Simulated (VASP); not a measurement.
# Na2PH11O8 (Pmn2_1) in VASP: electric field gradients with r2SCAN

Aim: the electric field gradients of Na2PH11O8 with r2SCAN.

Program: VASP 6.6.1. These are calculated values, not measurements. Logs are shortened: lines on timing, memory, paths and dates and some standing lists are left out, and cuts for length are marked.

### Step 1. The cell of the first run

It takes space group Pmn2_1 (No. 31, orthorhombic). The conventional cell has a = 7.173 Å, b = 6.439 Å, c = 9.310 Å, α = 90.00°, β = 90.00°, γ = 90.00°. Within 3.2 Å of Na (site symmetry m) lie 6 O at 2.31 to 3.17 Å and 10 H at 2.57 to 3.07 Å. Within 3.4 Å of Na (site symmetry m) lie 6 O at 2.41 to 2.50 Å and 13 H at 2.88 to 3.33 Å and 1 P at 3.31 Å. Within 1.9 Å of H (site symmetry m) lie 1 P at 1.42 Å. H (site symmetry 1) has 1 O at 0.99 Å within 1.3 Å. H (site symmetry 1) has 1 O at 0.99 Å within 1.3 Å. H (site symmetry 1) has 1 O at 0.99 Å within 1.3 Å. H (site symmetry 1) has 1 O at 0.99 Å within 1.3 Å. Within 1.3 Å of H (site symmetry 1) lie 1 O at 0.99 Å.

### Step 2. Electric field gradients, r2SCAN

The input, POSCAR:

```
Na2PH11O8
1.0
    7.1733860000      0.0000000000      0.0000000000
    0.0000000000      6.4387160000      0.0000000000
    0.0000000000      0.0000000000      9.3104980000
Na H P O
4 22 2 16
Direct
    0.5000000000      0.5023960000      0.1526460000
    0.0000000000      0.4976040000      0.6526460000
    0.5000000000      0.4607940000      0.7284510000
    0.0000000000      0.5392060000      0.2284510000
    0.5000000000      0.8982850000      0.6474920000
    0.0000000000      0.1017150000      0.1474920000
    0.7136550000      0.2178980000      0.3594830000
    0.2863450000      0.2178980000      0.3594830000
    0.7863450000      0.7821020000      0.8594830000
    0.2136550000      0.7821020000      0.8594830000
    0.6658640000      0.4514700000      0.3945100000
    0.3341360000      0.4514700000      0.3945100000
    0.8341360000      0.5485300000      0.8945100000
    0.1658640000      0.5485300000      0.8945100000
    0.8885040000      0.8136800000      0.4564680000
    0.1114960000      0.8136800000      0.4564680000
    0.6114960000      0.1863200000      0.9564680000
    0.3885040000      0.1863200000      0.9564680000
    0.7086060000      0.8517890000      0.2517970000
    0.2913940000      0.8517890000      0.2517970000
    0.7913940000      0.1482110000      0.7517970000
    0.2086060000      0.1482110000      0.7517970000
    0.7471510000      0.8661250000      0.0847060000
    0.2528490000      0.8661250000      0.0847060000
    0.7528490000      0.1338750000      0.5847060000
    0.2471510000      0.1338750000      0.5847060000
    0.5000000000      0.8531340000      0.4980050000
    0.0000000000      0.1468660000      0.9980050000
    0.5000000000      0.6155400000      0.4844350000
    0.0000000000      0.3844600000      0.9844350000
    0.6794960000      0.9552440000      0.4370200000
    0.3205040000      0.9552440000      0.4370200000
    0.8205040000      0.0447560000      0.9370200000
    0.1794960000      0.0447560000      0.9370200000
    0.7319700000      0.3613890000      0.3247690000
    0.2680300000      0.3613890000      0.3247690000
    0.7680300000      0.6386110000      0.8247690000
    0.2319700000      0.6386110000      0.8247690000
    0.0000000000      0.7224030000      0.4597410000
    0.5000000000      0.2775970000      0.9597410000
    0.7303410000      0.7672610000      0.1646620000
    0.2696590000      0.7672610000      0.1646620000
    0.7696590000      0.2327390000      0.6646620000
    0.2303410000      0.2327390000      0.6646620000
```

The input, INCAR.step1:

```
  ALGO = Normal
  EDIFF = 1E-4
  ENCUT = 520
  GGA = PE
  ISMEAR = -1
  LASPH = True
  LCHARG = False
  LREAL = Auto
  LWAVE = True
  NBANDS = 106
  NELM = 100
  PREC = Accurate
  SIGMA = 0.02
```

The input, INCAR.step2:

```
  ALGO = Normal
  EDIFF = 1E-8
  ENCUT = 520
  ISIF = 2
  ISMEAR = -1
  ISTART = 1
  LASPH = True
  LCHARG = False
  LEFG = True
  LMIXTAU = True
  LREAL = Auto
  LWAVE = False
  METAGGA = R2SCAN
  NBANDS = 106
  NELM = 100
  PREC = Accurate
  SIGMA = 0.02
```

The input, KPOINTS:

```
k-points
0
Gamma
  3 3 3
```

Potentials or basis: VASP PAW PBE potentials, release 64 (Na_pv, H, P, O).

Started as:

```console
$ cat potpaw_PBE.64/Na_pv/POTCAR potpaw_PBE.64/H/POTCAR potpaw_PBE.64/P/POTCAR potpaw_PBE.64/O/POTCAR > POTCAR
$ cp INCAR.step1 INCAR
$ mpirun -np 1 vasp_std > vasp.out
$ cp INCAR.step2 INCAR
$ mpirun -np 1 vasp_std > vasp.out
```

OUTCAR:

```text
EDIFF = 1E-8
   ENCUT = 520
   ISIF = 2
   ISMEAR = -1
   ISTART = 1
   LASPH = True
   LREAL = Auto
   METAGGA = R2SCAN
   NELM = 100
   PREC = Accurate

 ion  position               nearest neighbor table
   1  0.500  0.502  0.153-  40 2.31  41 2.38  42 2.38
   2  0.000  0.498  0.653-  39 2.31  43 2.38  44 2.38
   3  0.500  0.461  0.728-
   4  0.000  0.539  0.228-
   5  0.500  0.898  0.647-  27 1.42
   6  0.000  0.102  0.147-  28 1.42
   7  0.714  0.218  0.359-  35 0.99
   8  0.286  0.218  0.359-  36 0.99
   9  0.786  0.782  0.859-  37 0.99
  10  0.214  0.782  0.859-  38 0.99
[... 14 lines left out ...]
  25  0.753  0.134  0.585-  43 0.99
  26  0.247  0.134  0.585-  44 0.99
  27  0.500  0.853  0.498-   5 1.42  29 1.54  31 1.55  32 1.55
  28  0.000  0.147  0.998-   6 1.42  30 1.54  33 1.55  34 1.55
  29  0.500  0.616  0.484-  27 1.54
  30  0.000  0.384  0.984-  28 1.54
  31  0.679  0.955  0.437-  27 1.55
  32  0.321  0.955  0.437-  27 1.55
  33  0.821  0.045  0.937-  28 1.55
  34  0.179  0.045  0.937-  28 1.55
  35  0.732  0.361  0.325-   7 0.99  11 0.99
  36  0.268  0.361  0.325-   8 0.99  12 0.99
  37  0.768  0.639  0.825-   9 0.99  13 0.99
  38  0.232  0.639  0.825-  10 0.99  14 0.99
  39  0.000  0.722  0.460-  15 0.99  16 0.99   2 2.31
  40  0.500  0.278  0.960-  17 0.99  18 0.99   1 2.31
  41  0.730  0.767  0.165-  23 0.99  19 0.99   1 2.38
  42  0.270  0.767  0.165-  24 0.99  20 0.99   1 2.38
  43  0.770  0.233  0.665-  25 0.99  21 0.99   2 2.38
  44  0.230  0.233  0.665-  26 0.99  22 0.99   2 2.38

  LATTYP: Found a simple orthorhombic cell.
 ALAT       =     6.4387160000
 B/A-ratio  =     1.1141019421
 C/A-ratio  =     1.4460178085

  Lattice vectors:

 A1 = (   0.0000000000,  -6.4387160000,   0.0000000000)
 A2 = (   7.1733860000,   0.0000000000,   0.0000000000)
 A3 = (   0.0000000000,   0.0000000000,   9.3104980000)

Analysis of symmetry for initial positions (statically):
=====================================================================
 Subroutine PRICEL returns:
 Original cell was already a primitive cell.

 Routine SETGRP: Setting up the symmetry group for a
 simple orthorhombic supercell.

 Subroutine GETGRP returns: Found  4 space group operations
 (whereof  2 operations were pure point group operations)
 out of a pool of  8 trial point group operations.

The static configuration has the point symmetry C_1h.
 The point group associated with its full space group is C_2v.

Analysis of symmetry for dynamics (positions and initial velocities):
=====================================================================
 Subroutine PRICEL returns:
 Original cell was already a primitive cell.

 Routine SETGRP: Setting up the symmetry group for a
 simple orthorhombic supercell.

 Subroutine GETGRP returns: Found  4 space group operations
 (whereof  2 operations were pure point group operations)
 out of a pool of  8 trial point group operations.

The dynamic configuration has the point symmetry C_1h.
 The point group associated with its full space group is C_2v.

 Subroutine INISYM returns: Found  4 space group operations
 (whereof  2 operations are pure point group operations),
 and found     1 'primitive' translations

----------------------------------------------------------------------------------------

                                     Primitive cell

  volume of cell :     430.0277

  direct lattice vectors                    reciprocal lattice vectors
     7.173386000  0.000000000  0.000000000     0.139404181  0.000000000  0.000000000
     0.000000000  6.438716000  0.000000000     0.000000000  0.155310469  0.000000000
     0.000000000  0.000000000  9.310498000     0.000000000  0.000000000  0.107405640

  length of vectors
     7.173386000  6.438716000  9.310498000     0.139404181  0.155310469  0.107405640

[... 148 lines left out ...]
   LREAL  =      T    real-space projection
   EDIFFG = 0.1E-06   stopping-criterion for IOM
   NSW    =      0    number of steps for IOM
   IBRION =     -1    ionic relax: 0-MD 1-quasi-New 2-CG
   NFREE  =      0    steps in history (QN), initial steepest desc. (CG)
   ISIF   =      2    stress and relaxation
   ISYM   =      2    0-nonsym 1-usesym 2-fastsym
   POTIM  = 0.5000    time-step for ionic-motion
   TEBEG  =    0.0;   TEEND  =   0.0 temperature during run
   PSTRESS=    0.0 pullay stress
   NELECT =     156.0000    total number of electrons
   NUPDOWN=      -1.0000    fix difference up-down
   EMIN   =  10.00;   EMAX   =-10.00  energy-range for DOS
   EFERMI =   0.00;   METHOD = LEGACY
   ISMEAR =    -1;   SIGMA  =   0.02  broadening in eV -4-tet -1-fermi 0-gaus
   EFERMI_NEDOS =   21; number of points for ismear=-14 and -15
   IALGO  =     38    algorithm
   IMIX   =      4    mixing-type and parameters
     AMIX     =   0.40;   BMIX     =  1.00
     AMIX_MAG =   1.60;   BMIX_MAG =  1.00
  volume/ion in A,a.u.               =       9.77        65.95
  Fermi-wavevector in a.u.,A,eV,Ry     =   1.167574  2.206394 18.547842  1.363228
  Thomas-Fermi vector in A             =   2.304072
   LORBIT       =      0    0 simple, 1 ext, 2 COOP (PROOUT), +10 PAW based schemes
   METAGGA = R2SCAN    functional components
   LHFCALC =     F    Hartree Fock is set to
   AEXX    =    0.0000 exact exchange contribution
   IVDW    =     0    specifies the selected vdW correction
   LEPSILON=     F    determine dielectric tensor
   LRPA    =     F    only Hartree local field effects (RPA)
 non-spin polarized calculation
  energy-cutoff  :      520.00
  volume of cell :      430.03
 maximum number of plane-waves:     11602
 NGX is ok and might be reduce to    54
   NGX = 27   NGY = 23   NGZ = 35

 number of electron     155.9999959 magnetization

 Free energy of the ion-electron system (eV)
  ---------------------------------------------------
  ext. energy  EPLUGINS =         0.00000000
  ---------------------------------------------------
  free energy    TOTEN  =      -263.46331281 eV

  energy without entropy =     -263.46331281  energy(sigma->0) =     -263.46331281

 E-fermi :  -1.5500     XC(G=0):  -8.5501

 val. band max:       -2.0802758742   @ k =   0.0000   0.3333   0.0000
 cond. band min:       3.7023516427   @ k =   0.0000   0.0000   0.0000
 fundamental gap:      5.7826275169
 Fermi energy:        -1.5499877858

 k-point     1 :       0.0000    0.0000    0.0000
  band No.  band energies     occupation
      1     -23.1581      2.00000
      2     -23.1501      2.00000
      3     -23.1343      2.00000
      4     -23.1292      2.00000
      5     -23.1201      2.00000
      6     -23.1166      2.00000
[... 733 lines left out ...]
     89       7.3681      0.00000
     90       7.5745      0.00000
 [bands above 90 left out]

------------------------ aborting loop because EDIFF is reached ----------------------------------------

  FORCE on cell =-STRESS in cart. coord.  units (eV):
  Direction    XX          YY          ZZ          XY          YZ          ZX
  --------------------------------------------------------------------------------------
  -------------------------------------------------------------------------------------
  Total       -8.2513320     -9.8123574     -7.9414305      0.0000000      0.0000000      0.0000000
  in kB      -30.7424349    -36.5584320    -29.5878182      0.0000000      0.0000000      0.0000000
  external PRESSURE =     -32.2962284 kB  Pullay stress =       0.0000000 kB

 VOLUME and BASIS-vectors are now :
 -----------------------------------------------------------------------------
  energy-cutoff  :      520.00
  volume of cell :      430.03
      direct lattice vectors                 reciprocal lattice vectors
     7.173386000  0.000000000  0.000000000     0.139404181  0.000000000  0.000000000
     0.000000000  6.438716000  0.000000000     0.000000000  0.155310469  0.000000000
     0.000000000  0.000000000  9.310498000     0.000000000  0.000000000  0.107405640

 POSITION                                       TOTAL-FORCE (eV/Angst)
 -----------------------------------------------------------------------------------
      3.58669      3.23479      1.42121        -0.000000     -0.001265      0.020819
      0.00000      3.20393      6.07646        -0.000000      0.001265      0.020819
      3.58669      2.96692      6.78224        -0.000000     -0.038013      0.026044
      0.00000      3.47179      2.12699        -0.000000      0.038013      0.026044
      3.58669      5.78380      6.02847        -0.000000     -0.051545     -0.320449
      0.00000      0.65491      1.37322        -0.000000      0.051545     -0.320449
[... 36 lines left out ...]
      5.52106      1.49854      6.18833        -0.048392     -0.385376      0.016537
      1.65232      1.49854      6.18833         0.048392     -0.385376      0.016537
 -----------------------------------------------------------------------------------
    total drift:                               -0.000000      0.000000      0.000744

  FREE ENERGIE OF THE ION-ELECTRON SYSTEM (eV)
  ---------------------------------------------------
  free  energy   TOTEN  =      -263.4633128066 eV

  energy  without entropy=     -263.4633128066  energy(sigma->0) =     -263.46331281

 Electric field gradients (V/A^2)
---------------------------------------------------------------------
 ion       V_xx      V_yy      V_zz      V_xy      V_xz      V_yz
---------------------------------------------------------------------
   1       0.120    -5.958     5.838     0.000     0.000    -4.299
   2       0.120    -5.958     5.838    -0.000     0.000     4.299
   3      -4.247     5.339    -1.092     0.000    -0.000     0.266
   4      -4.247     5.339    -1.092     0.000     0.000    -0.266
   5      -7.605    -6.687    14.292    -0.000    -0.000     4.481
   6      -7.605    -6.687    14.292    -0.000     0.000    -4.481
[... 36 lines left out ...]
  43    -127.662    11.427   116.235    -3.508    44.305     6.640
  44    -127.662    11.427   116.235     3.508   -44.305     6.640
---------------------------------------------------------------------

 Electric field gradients after diagonalization (V/A^2)
 (convention: |V_zz| > |V_xx| > |V_yy|)
----------------------------------------------------------------------
 ion       V_xx      V_yy      V_zz     asymmetry (V_yy - V_xx)/ V_zz
----------------------------------------------------------------------
   1       7.238     0.120    -7.358       0.967
   2       7.238     0.120    -7.358       0.967
   3      -4.247    -1.103     5.350       0.588
   4      -4.247    -1.103     5.350       0.588
   5      -7.605    -7.605    15.209       0.000
   6      -7.605    -7.605    15.209       0.000
[... 36 lines left out ...]
  43     124.346    11.259  -135.605       0.834
  44     124.346    11.259  -135.605       0.834
----------------------------------------------------------------------

           NMR quadrupolar parameters

 Cq : quadrupolar parameter    Cq=e*Q*V_zz/h
 eta: asymmetry parameters     (V_yy - V_xx)/ V_zz
 Q  : nuclear electric quadrupole moment in mb (millibarn)
----------------------------------------------------------------------
 ion       Cq(MHz)       eta       Q (mb)
----------------------------------------------------------------------
   1      -0.018       0.967       1.000
   2      -0.018       0.967       1.000
   3       0.013       0.588       1.000
   4       0.013       0.588       1.000
   5       0.037       0.000       1.000
   6       0.037       0.000       1.000
[... 36 lines left out ...]
  43      -0.328       0.834       1.000
  44      -0.328       0.834       1.000
----------------------------------------------------------------------
```

It took 39 min on 1 thread of AMD EPYC 7R13 (Zen 3), shared host; peak memory 0.6 GiB.

What came out:

```yaml
Free_energy: -263.4633 eV
Pressure: -3.2 GPa
Largest_force: 0.706 eV/Å
Band_gap_on_the_k_mesh: 5.78 eV (least direct gap 5.81 eV)
Largest_electric_field_gradient_by_atom: Na -7.4, +5.3 (each value once); H +15.2, +33.3, +31.6, +30.9, +32.8, +33.5 (each value once); P -7.8; O +78.9, +78.0, -133.9, -125.7, -135.6 (each value once) V/Å²
```

Forces on the atoms (eV/Å):
```
Na   0.000 -0.001  0.021
Na   0.000  0.001  0.021
Na   0.000 -0.038  0.026
Na   0.000  0.038  0.026
H    0.000 -0.052 -0.320
H    0.000  0.052 -0.320
H   -0.016  0.378 -0.121
H    0.016  0.378 -0.121
H    0.016 -0.378 -0.121
H   -0.016 -0.378 -0.121
H    0.145 -0.204 -0.180
H   -0.145 -0.204 -0.180
H   -0.145  0.204 -0.180
H    0.145  0.204 -0.180
H    0.316 -0.180  0.000
H   -0.316 -0.180  0.000
H   -0.316  0.180  0.000
H    0.316  0.180  0.000
H    0.099 -0.201 -0.281
H   -0.099 -0.201 -0.281
H   -0.099  0.201 -0.281
H    0.099  0.201 -0.281
H   -0.040 -0.192  0.305
H    0.040 -0.192  0.305
H    0.040  0.192  0.305
H   -0.040  0.192  0.305
P    0.000 -0.016 -0.206
P    0.000  0.016 -0.206
O    0.000  0.647  0.058
O    0.000 -0.647  0.058
O   -0.608 -0.281  0.223
O    0.608 -0.281  0.223
O    0.608  0.281  0.223
O   -0.608  0.281  0.223
O   -0.218 -0.178  0.267
O    0.218 -0.178  0.267
O    0.218  0.178  0.267
O   -0.218  0.178  0.267
O    0.000  0.423 -0.035
O    0.000 -0.423 -0.035
O    0.048  0.385  0.017
O   -0.048  0.385  0.017
O   -0.048 -0.385  0.017
O    0.048 -0.385  0.017
```

Levels at points of the mesh, in eV from the valence-band top:
| k point | band 75 | band 76 | band 77 | band 78 | band 79 | band 80 | band 81 | band 82 |
| --- | --- | --- | --- | --- | --- | --- | --- | --- |
| (0.00, 0.00, 0.00) | -0.61 | -0.51 | -0.07 | -0.03 | 5.78 | 6.81 | 7.71 | 7.73 |

Electric field gradients, principal values (V/Å²):
| atom | least | middle | greatest (by size) |
| --- | --- | --- | --- |
| 1 Na | 0.120 | 7.238 | -7.358 |
| 2 Na | 0.120 | 7.238 | -7.358 |
| 3 Na | -1.103 | -4.247 | 5.350 |
| 4 Na | -1.103 | -4.247 | 5.350 |
| 5 H | -7.605 | -7.605 | 15.209 |
| 6 H | -7.605 | -7.605 | 15.209 |
| 7 H | -14.539 | -18.806 | 33.345 |
| 8 H | -14.539 | -18.806 | 33.345 |
| 9 H | -14.539 | -18.806 | 33.345 |
| 10 H | -14.539 | -18.806 | 33.345 |
| 11 H | -13.772 | -17.858 | 31.630 |
| 12 H | -13.772 | -17.858 | 31.630 |
| 13 H | -13.772 | -17.858 | 31.630 |
| 14 H | -13.772 | -17.858 | 31.630 |
| 15 H | -13.590 | -17.329 | 30.919 |
| 16 H | -13.590 | -17.329 | 30.919 |
| 17 H | -13.590 | -17.329 | 30.919 |
| 18 H | -13.590 | -17.329 | 30.919 |
| 19 H | -14.327 | -18.446 | 32.773 |
| 20 H | -14.327 | -18.446 | 32.773 |
| 21 H | -14.327 | -18.446 | 32.773 |
| 22 H | -14.327 | -18.446 | 32.773 |
| 23 H | -14.645 | -18.892 | 33.537 |
| 24 H | -14.645 | -18.892 | 33.537 |
| 25 H | -14.645 | -18.892 | 33.537 |
| 26 H | -14.645 | -18.892 | 33.537 |
| 27 P | 1.456 | 6.381 | -7.837 |
| 28 P | 1.456 | 6.381 | -7.837 |
| 29 O | -36.060 | -42.878 | 78.937 |
| 30 O | -36.060 | -42.878 | 78.937 |
| 31 O | -29.485 | -48.515 | 78.000 |
| 32 O | -29.485 | -48.515 | 78.000 |
| 33 O | -29.485 | -48.515 | 78.000 |
| 34 O | -29.485 | -48.515 | 78.000 |
| 35 O | 10.255 | 123.652 | -133.907 |
| 36 O | 10.255 | 123.652 | -133.907 |
| 37 O | 10.255 | 123.652 | -133.907 |
| 38 O | 10.255 | 123.652 | -133.907 |
| 39 O | 6.692 | 118.960 | -125.652 |
| 40 O | 6.692 | 118.960 | -125.652 |
| 41 O | 11.259 | 124.346 | -135.605 |
| 42 O | 11.259 | 124.346 | -135.605 |
| 43 O | 11.259 | 124.346 | -135.605 |
| 44 O | 11.259 | 124.346 | -135.605 |

Caveat: the cell stands under tension; without QUAD_EFG the Cq values of the log hold for a quadrupole moment of 1 mb, not for the nuclei; the PAW data sets were made with another functional, which shifts forces and pressure a little; an odd mesh through Γ misses points on the zone boundary, where band edges can lie.
